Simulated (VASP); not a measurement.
# ZnSe (F-43m) in VASP: notebook

Aim: see how the results for ZnSe move with the level of theory and the settings. Levels: PBE, r2SCAN. Tasks: single point.

All numbers are computed with VASP 6.6.1; they aren't measurements. Logs are shortened: lines on timing, memory, paths and dates and some standing lists are left out, and cuts for length are marked.

### Step 1. The cell of the first run

Symmetry: F-43m, No. 216, cubic system. The conventional cell has a = 5.665 Å, b = 5.665 Å, c = 5.665 Å, α = 90.00°, β = 90.00°, γ = 90.00°. Within 3.2 Å of Zn (site symmetry -43m) lie 4 Se at 2.45 Å. Within 3.2 Å of Se (site symmetry -43m) lie 4 Zn at 2.45 Å.

### Step 2. Single point, PBE

Input file INCAR:

```
  PREC = Accurate
  ENCUT = 520
  EDIFF = 1E-6
  ISMEAR = 0
  SIGMA = 0.01
  LREAL = Auto
  LASPH = True
  NELM = 100
  ALGO = Normal
  ISIF = 2
  LWAVE = False
  LCHARG = False
  GGA = PE
  NBANDS = 166
```

Input file KPOINTS:

```
Automatic mesh
0
Gamma
  1 1 1
  0.25 0.25 0.25
```

Input file POSCAR:

```
ZnSe
1.0
   -5.6648850000      5.6648850000     -5.6648850000
    5.6648850000      5.6648850000      5.6648850000
    5.6648850000     -5.6648850000     -5.6648850000
Zn Se
16 16
Direct
    0.0000000000      0.0000000000      0.0000000000
    0.0000000000      0.2500000000      0.7500000000
    0.0000000000      0.5000000000      0.5000000000
    0.0000000000      0.7500000000      0.2500000000
    0.2500000000      0.0000000000      0.7500000000
    0.2500000000      0.2500000000      0.5000000000
    0.2500000000      0.5000000000      0.2500000000
    0.2500000000      0.7500000000      0.0000000000
    0.5000000000      0.0000000000      0.5000000000
    0.5000000000      0.2500000000      0.2500000000
    0.5000000000      0.5000000000      0.0000000000
    0.5000000000      0.7500000000      0.7500000000
    0.7500000000      0.0000000000      0.2500000000
    0.7500000000      0.2500000000      0.0000000000
    0.7500000000      0.5000000000      0.7500000000
    0.7500000000      0.7500000000      0.5000000000
    0.0000000000      0.0000000000      0.2500000000
    0.0000000000      0.2500000000      0.0000000000
    0.0000000000      0.5000000000      0.7500000000
    0.0000000000      0.7500000000      0.5000000000
    0.2500000000      0.0000000000      0.0000000000
    0.2500000000      0.2500000000      0.7500000000
    0.2500000000      0.5000000000      0.5000000000
    0.2500000000      0.7500000000      0.2500000000
    0.5000000000      0.0000000000      0.7500000000
    0.5000000000      0.2500000000      0.5000000000
    0.5000000000      0.5000000000      0.2500000000
    0.5000000000      0.7500000000      0.0000000000
    0.7500000000      0.0000000000      0.5000000000
    0.7500000000      0.2500000000      0.2500000000
    0.7500000000      0.5000000000      0.0000000000
    0.7500000000      0.7500000000      0.7500000000
```

Potentials or basis: VASP PAW PBE potentials, release 64 (Zn, Se).

Run with:

```
> cat potpaw_PBE.64/Zn/POTCAR potpaw_PBE.64/Se/POTCAR > POTCAR
> mpirun -np 1 vasp_std > vasp.out
```

OUTCAR:

```text
PREC = Accurate
   ENCUT = 520
   EDIFF = 1E-6
   ISMEAR = 0
   LREAL = Auto
   LASPH = True
   NELM = 100
   ISIF = 2
   GGA = PE

 ion  position               nearest neighbor table
   1  0.000  0.000  0.000-  17 2.45  18 2.45  21 2.45  32 2.45
   2  0.000  0.250  0.750-  18 2.45  19 2.45  22 2.45  29 2.45
   3  0.000  0.500  0.500-  19 2.45  20 2.45  23 2.45  30 2.45
   4  0.000  0.750  0.250-  17 2.45  20 2.45  24 2.45  31 2.45
   5  0.250  0.000  0.750-  20 2.45  21 2.45  22 2.45  25 2.45
   6  0.250  0.250  0.500-  17 2.45  22 2.45  23 2.45  26 2.45
[... 24 lines left out ...]
  31  0.750  0.500  0.000-   4 2.45  11 2.45  14 2.45  15 2.45
  32  0.750  0.750  0.750-   1 2.45  12 2.45  15 2.45  16 2.45

  LATTYP: Found a body centered cubic cell.
 ALAT       =    11.3297700000

  Lattice vectors:

 A1 = (  -5.6648850000,   5.6648850000,  -5.6648850000)
 A2 = (   5.6648850000,   5.6648850000,   5.6648850000)
 A3 = (   5.6648850000,  -5.6648850000,  -5.6648850000)

Analysis of symmetry for initial positions (statically):
=====================================================================
 Subroutine PRICEL returns following result:

  LATTYP: Found a face centered cubic cell.
 ALAT       =     5.6648850000

  Lattice vectors:

 A1 = (   2.8324425000,   0.0000000000,   2.8324425000)
 A2 = (  -0.0000000000,  -2.8324425000,   2.8324425000)
 A3 = (   2.8324425000,  -2.8324425000,  -0.0000000000)

  16 primitive cells build up your supercell.

 Routine SETGRP: Setting up the symmetry group for a
 body centered cubic supercell.

 Subroutine GETGRP returns: Found 24 space group operations
 (whereof 24 operations were pure point group operations)
 out of a pool of 48 trial point group operations.

The static configuration has the point symmetry T_d .

Analysis of symmetry for dynamics (positions and initial velocities):
=====================================================================
 Subroutine PRICEL returns following result:

  LATTYP: Found a face centered cubic cell.
 ALAT       =     5.6648850000

  Lattice vectors:

 A1 = (   2.8324425000,   0.0000000000,   2.8324425000)
 A2 = (  -0.0000000000,  -2.8324425000,   2.8324425000)
 A3 = (   2.8324425000,  -2.8324425000,  -0.0000000000)

  16 primitive cells build up your supercell.

 Routine SETGRP: Setting up the symmetry group for a
 body centered cubic supercell.

 Subroutine GETGRP returns: Found 24 space group operations
 (whereof 24 operations were pure point group operations)
 out of a pool of 48 trial point group operations.

The dynamic configuration has the point symmetry T_d .

 Subroutine INISYM returns: Found 24 space group operations
 (whereof 24 operations are pure point group operations),
 and found    16 'primitive' translations

----------------------------------------------------------------------------------------

                                     Primitive cell

  volume of cell :      45.4478

  direct lattice vectors                    reciprocal lattice vectors
     2.832442500  0.000000000  2.832442500     0.176526090  0.176526090  0.176526090
    -0.000000000 -2.832442500  2.832442500    -0.176526090 -0.176526090  0.176526090
     2.832442500 -2.832442500 -0.000000000     0.176526090 -0.176526090 -0.176526090

  length of vectors
     4.005678598  4.005678598  4.005678598     0.305752157  0.305752157  0.305752157

  position of ions in fractional coordinates (direct lattice)
     0.000000000  0.000000000  0.000000000
     0.750000000  0.750000000  0.750000000

  ion indices of the primitive-cell ions
   primitive index   ion index
                 1           1
                 2          17

----------------------------------------------------------------------------------------

 KPOINTS: Automatic mesh

Automatic generation of k-mesh.
 Grid dimensions read from file:
 generate k-points for:    1    1    1

 Generating k-lattice:

  Cartesian coordinates                     Fractional coordinates (reciprocal lattice)
     0.000000000  0.088263045 -0.088263045     1.000000000  0.000000000  0.000000000
     0.088263045  0.088263045  0.000000000     0.000000000  1.000000000  0.000000000
     0.088263045  0.000000000 -0.088263045     0.000000000  0.000000000  1.000000000

  Length of vectors
     0.124822795  0.124822795  0.124822795

  Shift w.r.t. Gamma in fractional coordinates (k-lattice)
     0.250000000  0.250000000  0.250000000

 Subroutine IBZKPT returns following result:
 ===========================================

 Found      1 irreducible k-points:

 Following reciprocal coordinates:
            Coordinates               Weight
  0.250000  0.250000  0.250000      2.000000
   k-points           NKPTS =      1   k-points in BZ     NKDIM =      1   number of bands    NBANDS=    166
   number of dos      NEDOS =    301   number of ions     NIONS =     32
   total plane-waves  NPLWV = 512000
   dimension x,y,z NGX =    80 NGY =   80 NGZ =   80
   dimension x,y,z NGXF=   160 NGYF=  160 NGZF=  160
   ions per type =              16  16
   NGX,Y,Z   is equivalent  to a cutoff of  13.55, 13.55, 13.55 a.u.
   NGXF,Y,Z  is equivalent  to a cutoff of  27.11, 27.11, 27.11 a.u.
 SYSTEM =  unknown system
   PREC   = accura    normal or accurate (medium, high low for compatibility)
   ISTART =      0    job   : 0-new  1-cont  2-samecut
   ICHARG =      2    charge: 1-file 2-atom 10-const
   ISPIN  =      1    spin polarized calculation?
   LNONCOLLINEAR =      F non collinear calculations
   LSORBIT =      F    spin-orbit coupling
   LASPH  =      T    aspherical Exc in radial PAW
   ENCUT  =  520.0 eV  38.22 Ry    6.18 a.u.  18.24 18.24 18.24*2*pi/ulx,y,z
   NELM   =    100;   NELMIN=  2; NELMDL= -5     # of ELM steps
   EDIFF  = 0.1E-05   stopping-criterion for ELM
   LREAL  =      T    real-space projection
   EDIFFG = 0.1E-04   stopping-criterion for IOM
   NSW    =      0    number of steps for IOM
   IBRION =     -1    ionic relax: 0-MD 1-quasi-New 2-CG
   NFREE  =      0    steps in history (QN), initial steepest desc. (CG)
   ISIF   =      2    stress and relaxation
   ISYM   =      2    0-nonsym 1-usesym 2-fastsym
   POTIM  = 0.5000    time-step for ionic-motion
   TEBEG  =    0.0;   TEEND  =   0.0 temperature during run
   PSTRESS=    0.0 pullay stress
   NELECT =     288.0000    total number of electrons
   NUPDOWN=      -1.0000    fix difference up-down
   EMIN   =  10.00;   EMAX   =-10.00  energy-range for DOS
   EFERMI =   0.00;   METHOD = LEGACY
   ISMEAR =     0;   SIGMA  =   0.01  broadening in eV -4-tet -1-fermi 0-gaus
   EFERMI_NEDOS =   21; number of points for ismear=-14 and -15
   IALGO  =     38    algorithm
   IMIX   =      4    mixing-type and parameters
     AMIX     =   0.40;   BMIX     =  1.00
     AMIX_MAG =   1.60;   BMIX_MAG =  1.00
  volume/ion in A,a.u.               =      22.72       153.35
  Fermi-wavevector in a.u.,A,eV,Ry     =   1.202249  2.271922 19.665910  1.445404
  Thomas-Fermi vector in A             =   2.338036
   LORBIT       =      0    0 simple, 1 ext, 2 COOP (PROOUT), +10 PAW based schemes
   GGA     = PE    functional components
   LHFCALC =     F    Hartree Fock is set to
   AEXX    =    0.0000 exact exchange contribution
   IVDW    =     0    specifies the selected vdW correction
   LEPSILON=     F    determine dielectric tensor
   LRPA    =     F    only Hartree local field effects (RPA)
 non-spin polarized calculation
 Gauss-broadening in eV      SIGMA  =   0.01
  energy-cutoff  :      520.00
  volume of cell :      727.17
 maximum number of plane-waves:     19608
 NGX is ok and might be reduce to    72
   NGX = 37   NGY = 37   NGZ = 37

 number of electron     288.0000015 magnetization

 Free energy of the ion-electron system (eV)
  ---------------------------------------------------
  ext. energy  EPLUGINS =         0.00000000
  ---------------------------------------------------
  free energy    TOTEN  =       -95.35902154 eV

  energy without entropy =      -95.35902154  energy(sigma->0) =      -95.35902154

 E-fermi :   1.2700     XC(G=0):  -9.3145

 val. band max:        1.1745788558   @ k =   0.2500   0.2500   0.2500
 cond. band min:       4.3925606453   @ k =   0.2500   0.2500   0.2500
 fundamental gap:      3.2179817895
 Fermi energy:         1.2700284381

 k-point     1 :       0.2500    0.2500    0.2500
  band No.  band energies     occupation
      1     -11.2459      2.00000
      2     -11.2459      2.00000
      3     -11.2459      2.00000
      4     -11.2459      2.00000
      5     -10.6893      2.00000
      6     -10.6893      2.00000
[... 148 lines left out ...]
    155       5.3899      0.00000
    156       5.3899      0.00000
 [bands above 156 left out]

------------------------ aborting loop because EDIFF is reached ----------------------------------------

  FORCE on cell =-STRESS in cart. coord.  units (eV):
  Direction    XX          YY          ZZ          XY          YZ          ZX
  --------------------------------------------------------------------------------------
  -------------------------------------------------------------------------------------
  Total       12.5694146     12.5694146     12.5694146     -0.0000000     -0.0000000      0.0000000
  in kB       27.6944247     27.6944247     27.6944247     -0.0000000     -0.0000000      0.0000000
  external PRESSURE =      27.6944247 kB  Pullay stress =       0.0000000 kB

 VOLUME and BASIS-vectors are now :
 -----------------------------------------------------------------------------
  energy-cutoff  :      520.00
  volume of cell :      727.17
      direct lattice vectors                 reciprocal lattice vectors
    -5.664885000  5.664885000 -5.664885000     0.000000000  0.088263045 -0.088263045
     5.664885000  5.664885000  5.664885000     0.088263045  0.088263045  0.000000000
     5.664885000 -5.664885000 -5.664885000     0.088263045  0.000000000 -0.088263045

 POSITION                                       TOTAL-FORCE (eV/Angst)
 -----------------------------------------------------------------------------------
      0.00000      0.00000      0.00000         0.000000      0.000000     -0.000000
      5.66488     -2.83244     -2.83244         0.000000      0.000000     -0.000000
      5.66488      0.00000      0.00000         0.000000      0.000000     -0.000000
      5.66488      2.83244      2.83244         0.000000      0.000000     -0.000000
      2.83244     -2.83244     -5.66488         0.000000      0.000000     -0.000000
      2.83244      0.00000     -2.83244         0.000000      0.000000     -0.000000
[... 24 lines left out ...]
     -1.41622      7.08111     -1.41622        -0.000000     -0.000000      0.000000
      4.24866      4.24866     -4.24866        -0.000000      0.000000      0.000000
 -----------------------------------------------------------------------------------
    total drift:                               -0.000049     -0.000048      0.000049

  FREE ENERGIE OF THE ION-ELECTRON SYSTEM (eV)
  ---------------------------------------------------
  free  energy   TOTEN  =       -95.3590215366 eV

  energy  without entropy=      -95.3590215366  energy(sigma->0) =      -95.35902154
```

Wall time 4.7 min (1 thread of Intel Xeon Platinum 8488C (Sapphire Rapids), shared host); peak memory 0.96 GiB.

Results:

| Property | Result |
| --- | --- |
| Free energy | -95.3590 eV |
| Pressure | 2.8 GPa |
| Band gap on the k mesh | 3.22 eV |

Levels at points of the mesh, in eV from the valence-band top:
| k point | band 141 | band 142 | band 143 | band 144 | band 145 | band 146 | band 147 | band 148 |
| --- | --- | --- | --- | --- | --- | --- | --- | --- |
| (0.25, 0.25, 0.25) | 0.00 | 0.00 | 0.00 | 0.00 | 3.22 | 3.22 | 3.22 | 3.22 |

Caveat: the k points lie up to 0.78 Å⁻¹ apart; a shifted mesh leaves out Γ, where band edges can lie.

### Step 3. Single point, r2SCAN

POSCAR is that of step 2.

Input file INCAR.step1:

```
SYSTEM = ZnSe
ALGO     = Normal         ! electronic algorithm
EDIFF    = 1E-4           ! SCF threshold, eV
ENCUT    = 520            ! plane-wave cutoff, eV
GGA      = PE             ! functional
ISMEAR   = 0              ! smearing method
LASPH    = .TRUE.         ! aspherical terms in the spheres
LCHARG   = .FALSE.        ! write CHGCAR
LREAL    = Auto         
LWAVE    = .TRUE.         ! write WAVECAR
NBANDS   = 166            ! bands
NELM     = 60             ! most SCF steps
PREC     = Accurate       ! precision mode
SIGMA    = 0.01           ! smearing width, eV
```

Input file INCAR.step2:

```
SYSTEM = ZnSe
ALGO     = Normal         ! electronic algorithm
EDIFF    = 1E-6           ! SCF threshold, eV
ENCUT    = 520            ! plane-wave cutoff, eV
ISIF     = 2              ! what is computed and relaxed
ISMEAR   = 0              ! smearing method
ISTART   = 1            
LASPH    = .TRUE.         ! aspherical terms in the spheres
LCHARG   = .FALSE.        ! write CHGCAR
LMIXTAU  = .TRUE.       
LREAL    = Auto         
LWAVE    = .FALSE.        ! write WAVECAR
METAGGA  = R2SCAN         ! meta-GGA
NBANDS   = 166            ! bands
NELM     = 60             ! most SCF steps
PREC     = Accurate       ! precision mode
SIGMA    = 0.01           ! smearing width, eV
```

KPOINTS is that of step 2.

Potentials or basis: VASP PAW PBE potentials, release 64 (Zn, Se).

Run with:

```
> cat potpaw_PBE.64/Zn/POTCAR potpaw_PBE.64/Se/POTCAR > POTCAR
> cp INCAR.step1 INCAR
> mpirun -np 1 vasp_std > vasp.out
> cp INCAR.step2 INCAR
> mpirun -np 1 vasp_std > vasp.out
```

Wall time 35 min (1 thread of Oxide Virtual Turin-like, shared host); peak memory 1.1 GiB.

Results (log left out):

```
Free energy            : -397.7305 eV
Pressure               : 0.4 GPa
Band gap on the k mesh : 3.75 eV
```

Levels at points of the mesh, in eV from the valence-band top:
```
           k point  band 142  band 143  band 144  band 145  band 146  band 147
(0.25, 0.25, 0.25)      0.00      0.00      0.00      3.75      3.75      3.75
```

Caveat: the k points lie up to 0.78 Å⁻¹ apart; the PAW data sets were made with another functional, which shifts forces and pressure a little; a shifted mesh leaves out Γ, where band edges can lie. A k mesh can miss the band edges.
